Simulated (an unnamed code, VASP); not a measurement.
# MoSe2 in two plane-wave programs

Wanted: the spread between two codes on one cell, functional and k mesh. The cell is taken from a series of runs on this material, whose earlier steps may have relaxed or scaled it; both programs get it as it stands.

Main program and level: unnamed code; plane waves, with VASP 6.6.1 beside it; dielectric response at PBEsol.

### 1. Set-up

The structure is trigonal, space group R3m (No. 160). Conventional cell: a = 3.292 Å, b = 3.292 Å, c = 19.392 Å, α = 90.00°, β = 90.00°, γ = 120.00°. Nearest to Mo lie 6 Se at 2.49 Å. Nearest to Se lie 3 Mo at 2.49 Å. Se has 3 Mo at 2.49 Å nearest. Farther neighbours and most contacts between anions are not listed.

### 2. The unnamed code: dielectric response, PBEsol

The unnamed code runs on its PAW soft_1 files.

The response to a field tests empty states and converges slowly with the mesh.

input.yaml

```yaml
crystal:
  lattice:
    - [1.6460009463, 0.9503190894, 6.464]
    - [-1.6460009463, 0.9503190894, 6.464]
    - [0.0, -1.9006381789, 6.464]
  atoms:
    - { symbol: Mo, position: [0.3333, 0.3333, 0.3333] }
    - { symbol: Se, position: [0.5833, 0.5833, 0.5833] }
    - { symbol: Se, position: [0.7496333333, 0.7496333333, 0.7496333333] }
kpoints:
  mp_grid: { grid: [8, 8, 8] }
scf:
  occupations: { method: fixed }
hamiltonian:
  xc: pbesol
  pseudopotentials: { kind: paw, paw: { folder: soft_1 }, xc_functional: pbe }
dielectric: {}
```

The run is started by

```bash
$ dft run input.yaml --threads 4 --pin off --max-ram 8192MiB --backend cpu --events-out ev --progress --plain --runs-dir out
```

Numbers of over 12 decimals in the logs are rounded to 6 here.

Log:

```text
Engine: dft, aarch64-unknown-linux-gnu
Pseudopotentials: kind: paw
Pseudopotential: Mo, paw, valence charge 14, recommended cutoff 420 eV (normal), soft_1/Mo.paw
Pseudopotential: Se, paw, valence charge 16, recommended cutoff 420 eV (normal), soft_1/Se.paw
Functional definition: PBEsol
  exchange = pbesol_x
  correlation = pbesol_c
Crystal: 3 atoms, lattice volume = 60.667 Å³
Basis set: ecut = 420 eV, 1209 PW (Γ), exchange–correlation on 96×96×96 points (8 copies of the dense FFT grid, shifted against one another)
Bands: 28, of which v1, the nominal top of the filled ones, is band 23 counted from 1 (22 counted from 0)
Symmetry: 6 space group operations
k-points: 150 of 512 (irreducible under 2 space group operations, time reversal used)
Non-local potential: Mo, projectors of the file, l = 0: 3, l = 1: 2, l = 2: 2, l = 3: 1
Non-local potential: Se, projectors of the file, l = 0: 2, l = 1: 2, l = 2: 3, l = 3: 1
PAW form: soft (Blöchl's): semilocal exchange-correlation on the pseudo side does not see the compensation charge
PAW frozen core: Mo, regenerated for the run's functional, and the local potential with it (the file was generated under x = pbe(κ = 0.804, μ = 0.219515), c = pbe(β = 0.066725))
PAW frozen core: Se, regenerated for the run's functional, and the local potential with it (the file was generated under x = pbe(κ = 0.804, μ = 0.219515), c = pbe(β = 0.066725))
PAW one-centre angular grid: Mo, 590 points (default); XC on 64 Gauss nodes
PAW one-centre angular grid: Se, 590 points (default); XC on 64 Gauss nodes
Initial density: superposition of atomic densities (chi_scale 0.1, normalization cell, long waves kept (reshape's long-wave potential 0.08 eV rms))
Initial wavefunctions: pseudopotential atomic-orbital guess
Functional: x = pbesol(κ = 0.804, μ = 0.123457), c = pbesol(β = 0.046)
SCF iter   1: F=—  HF=-15748.760663 eV  |F-HF|=—  |Δ(HF+E_count)|=         —  Δρ=4.32e-2  dr2=2.50e0  ethr=3.10e-3  ⟨swp⟩=4.6  Hψ=14590  notcnv=0  defer=401
preconditioner: auto → Resta (q_TF=auto, 2.605 Å⁻¹)  ε∞=6.2  [insulator: Δε(μ)=0.617 eV  Ē_g=8.906 eV  n_scr=22 (ndim 8)  ℏωp=20.2 eV  f_vac=0.028  ε∞_Penn≈6.2]
SCF iter   2: F=—  HF=-15748.263056 eV  |F-HF|=—  |Δ(HF+E_count)|=   4.98e-1  Δρ=2.58e-2  dr2=7.16e-1  ethr=3.10e-3  ⟨swp⟩=2.0  Hψ=5810  notcnv=0  defer=345
SCF iter   3: F=—  HF=-15748.065205 eV  |F-HF|=—  |Δ(HF+E_count)|=   1.98e-1  Δρ=8.51e-3  dr2=1.13e-1  ethr=1.56e-3  ⟨swp⟩=2.0  Hψ=5596  notcnv=0  defer=276
SCF iter   4: F=—  HF=-15748.050690 eV  |F-HF|=—  |Δ(HF+E_count)|=   1.45e-2  Δρ=3.16e-3  dr2=8.48e-3  ethr=2.45e-4  ⟨swp⟩=2.0  Hψ=5208  notcnv=0  defer=446
SCF iter   5: F=—  HF=-15748.050513 eV  |F-HF|=—  |Δ(HF+E_count)|=   1.77e-4  Δρ=7.50e-4  dr2=8.79e-4  ethr=1.84e-5  ⟨swp⟩=2.3  Hψ=6772  notcnv=0  defer=450
SCF iter   6: F=—  HF=-15748.050753 eV  |F-HF|=—  |Δ(HF+E_count)|=   2.41e-4  Δρ=2.35e-4  dr2=4.42e-5  ethr=1.91e-6  ⟨swp⟩=2.0  Hψ=5790  notcnv=0  defer=450
SCF iter   7: F=—  HF=-15748.050783 eV  |F-HF|=—  |Δ(HF+E_count)|=   2.99e-5  Δρ=8.31e-5  dr2=4.58e-6  ethr=9.60e-8  ⟨swp⟩=2.0  Hψ=7368  notcnv=0  defer=153
SCF iter   8: F=—  HF=-15748.050741 eV  |F-HF|=—  |Δ(HF+E_count)|=   4.22e-5  Δρ=4.06e-5  dr2=8.87e-7  ethr=9.95e-9  ⟨swp⟩=2.0  Hψ=7357  notcnv=0  defer=150
SCF iter   9: F=—  HF=-15748.050742 eV  |F-HF|=—  |Δ(HF+E_count)|=   1.59e-6  Δρ=1.04e-5  dr2=7.52e-8  ethr=1.93e-9  ⟨swp⟩=2.0  Hψ=7346  notcnv=0  defer=150
SCF iter  10: F=—  HF=-15748.050743 eV  |F-HF|=—  |Δ(HF+E_count)|=   7.35e-8  Δρ=4.23e-6  dr2=1.16e-8  ethr=1.64e-10  ⟨swp⟩=2.0  Hψ=7154  notcnv=0  defer=150
SCF iter  11: F=—  HF=-15748.050743 eV  |F-HF|=—  |Δ(HF+E_count)|=   2.39e-9  Δρ=1.82e-6  dr2=1.76e-9  ethr=2.51e-11  ⟨swp⟩=2.0  Hψ=7233  notcnv=0  defer=150
SCF iter  12: F=—  HF=-15748.050743 eV  |F-HF|=—  |Δ(HF+E_count)|=   1.74e-9  Δρ=4.97e-7  dr2=2.88e-10  ethr=3.82e-12  ⟨swp⟩=2.0  Hψ=7321  notcnv=0  defer=150
SCF iter  13: F=—  HF=-15748.050743 eV  |F-HF|=—  |Δ(HF+E_count)|=  8.19e-11  Δρ=4.13e-7  dr2=2.38e-10  ethr=1.00e-12  ⟨swp⟩=9.4  Hψ=13827  notcnv=0
SCF iter  14: F=-15748.050743 eV  HF=-15748.050743 eV  |F-HF|=3.27e-11  |Δ(HF+E_count)|=  2.00e-11  Δρ=1.86e-7  dr2=3.96e-11  ethr=1.00e-12  ⟨swp⟩=1.0  Hψ=8851  notcnv=0
SCF 1 converged in 14 iterations: F = -15748.050743 eV  dr2 = 3.96e-11
  greatest PAW one-centre occupation: 1.000 electrons in one spin orbital (limit 2), on the Se atom at site 2 (counted from 0), in its partial waves of l = 2
NSCF: frozen V_eff on 5 k-points
DFPT response loops at Γ: preconditioner auto → Resta (q_TF=auto, 2.605 Å⁻¹)  ε∞=7.9 (no band partly filled); β = 1.00, the filter's whole step (`scf.mixing.beta` (0.50) is not read by the response loops at its default; to damp them type it under 1.00, their step now; it binds the ground state too); Broyden in place of MSR1
── the response to a field inside a basis, on 8×8×8 k-points: an SCF that follows is theirs, and a resumed run solves both again ──
Bands: 24, of which v1, the nominal top of the filled ones, is band 23 counted from 1 (22 counted from 0)
k-points: 60 of 512 (time reversal used)
Initial density: handed on by an earlier stage of this run
Initial wavefunctions: pseudopotential atomic-orbital guess (no wavefunctions were taken with the density)
Eigensolver: Dense (60 Hₖ)
SCF iter   1: F=—  HF=-15748.041190 eV  |F-HF|=—  |Δ(HF+E_count)|=         —  Δρ=1.59e-4  dr2=3.33e-6  ethr=1.00e-1
preconditioner: auto → Resta (q_TF=auto, 2.605 Å⁻¹)  ε∞=9.3  [insulator: Δε(μ)=0.953 eV  Ē_g=7.009 eV  n_scr=22 (ndim 8)  ℏωp=20.2 eV  f_vac=0.058  ε∞_Penn≈9.3]
SCF iter   2: F=—  HF=-15748.041192 eV  |F-HF|=—  |Δ(HF+E_count)|=   1.54e-6  Δρ=9.03e-5  dr2=1.28e-6  ethr=7.25e-9
SCF iter   3: F=—  HF=-15748.041193 eV  |F-HF|=—  |Δ(HF+E_count)|=   8.08e-7  Δρ=2.36e-5  dr2=2.56e-7  ethr=2.78e-9
SCF iter   4: F=-15748.041193 eV  HF=-15748.041193 eV  |F-HF|=1.25e-8  |Δ(HF+E_count)|=   1.76e-8  Δρ=5.90e-6  dr2=2.68e-8  ethr=5.56e-10
SCF 1 converged in 4 iterations: F = -15748.041193 eV  dr2 = 2.68e-8
DFPT response loops at Γ: mixed as the last ones told, above
SCF converged after 14 iterations
Free energy (F): -15748.050743 eV
Harris-Foulkes:  -15748.050743 eV  (|F-HF|=3.27e-11)
Internal energy: -15748.050743 eV  (E = F + TS)
E sigma→0 (E₀):  -15748.050743 eV
Fermi energy:    12.051857 eV
--- Per-component energies (eV) ---
  E_band       = -839.514292
  E_kinetic    = 646.949297
  E_local      = -6538.334645  (includes V_loc(G=0)·N_el)
  E_nonlocal   = -554.733374
  E_hartree    = 3273.868486
  E_xc         = -345.827426
  E_vxc        = -401.826839  (∫ρ·V_xc dr)
  E_paw        = -7327.019696  (= ΣΔE_a)
  E_vpaw       = -539.304740  (= ΣTr[D̂ρ^β])
  E_aug_tail   = -0.000709  (compensation charges beyond the density's cutoff)
  E_ewald      = -4905.178879
  E_core_change = 2.226204  (= ΣΔE_core)
  E_smearing   = -0.000000  (= −TS)
  E_closure    = 0.000000  (closes the sum)
  Σ components = -15748.050743   (vs F -15748.050743, Δ=0.00e0)
--- Band table (eV; the first three rows and the last of 150) ---
  k-point 0: bands = [... 19 lower, 10.1743, 10.1743, 10.9359, 11.1573, 14.4078, 14.4078, 14.8888, 14.8888, ... 1 higher]
  k-point 1: bands = [... 19 lower, 9.4303, 9.8348, 10.9116, 11.3612, 13.9657, 14.1438, 14.5639, 14.7353, ... 1 higher]
  k-point 2: bands = [... 19 lower, 9.1875, 9.9196, 10.6197, 10.7430, 13.2277, 13.9787, 14.6569, 15.2401, ... 1 higher]
  k-point 149: bands = [... 19 lower, 9.0992, 10.2000, 10.2000, 12.0519, 14.5133, 14.5133, 14.7510, 14.7510, ... 1 higher]
--- Dielectric response (ions clamped): 3 representative field directions + reference, inside a basis on a mesh of 512 k-points (Σ response iterations 21) ---
  ε∞ (high-frequency dielectric tensor):
       16.539612     0.000000    -0.000000
        0.000000    16.539612     0.000000
        0.000000     0.000000     7.420286
  Born effective charges Z* (e; rows j = field, columns β = displacement):
    site 0:
        -1.87017    0.00000    0.00000
         0.00000   -1.87017   -0.00000
         0.00000   -0.00000   -1.13891
    site 1:
         0.94384    0.00000    0.00000
         0.00000    0.94384    0.00000
        -0.00000    0.00000    0.60992
    site 2:
         0.92633    0.00000    0.00000
         0.00000    0.92633    0.00000
         0.00000    0.00000    0.52899
  Z* charge neutrality: 1.092e-2 e pre-enforcement
  solved inside a basis spanned on kpoints, on 8×8×8 k-points, its susceptibility summed on 14×14×14: ε∞ is read to err by 6.3e-2, Z* by 2.2e-2 e (field_mesh: kpoints solves on kpoints); Z* is corrected for what the basis lacks
```

Wall time 78 s (4 threads of Arm Neoverse V2, shared host); peak memory 1.3 GiB.

In the SCF lines HF is the Harris–Foulkes energy and dr2 the Hartree energy of the density residual, in eV; the loop may stop once dr2 is under the threshold and the program's other checks hold. Hψ counts applications of the Hamiltonian.

[end of part 1 of 2]

[Lines on the potential files, build, host, timing and source positions are cut from VASP's logs without a mark.]

[Logs are printed without paths, hosts, clocks, repeated set-up lines and the standing remarks that a program may print on its own settings, such as how far it seeks lower states.]

[Hosts, paths, dates, database ids (printed as entryN), source tags and the programs' standing remarks are cut or masked in the printed files.]
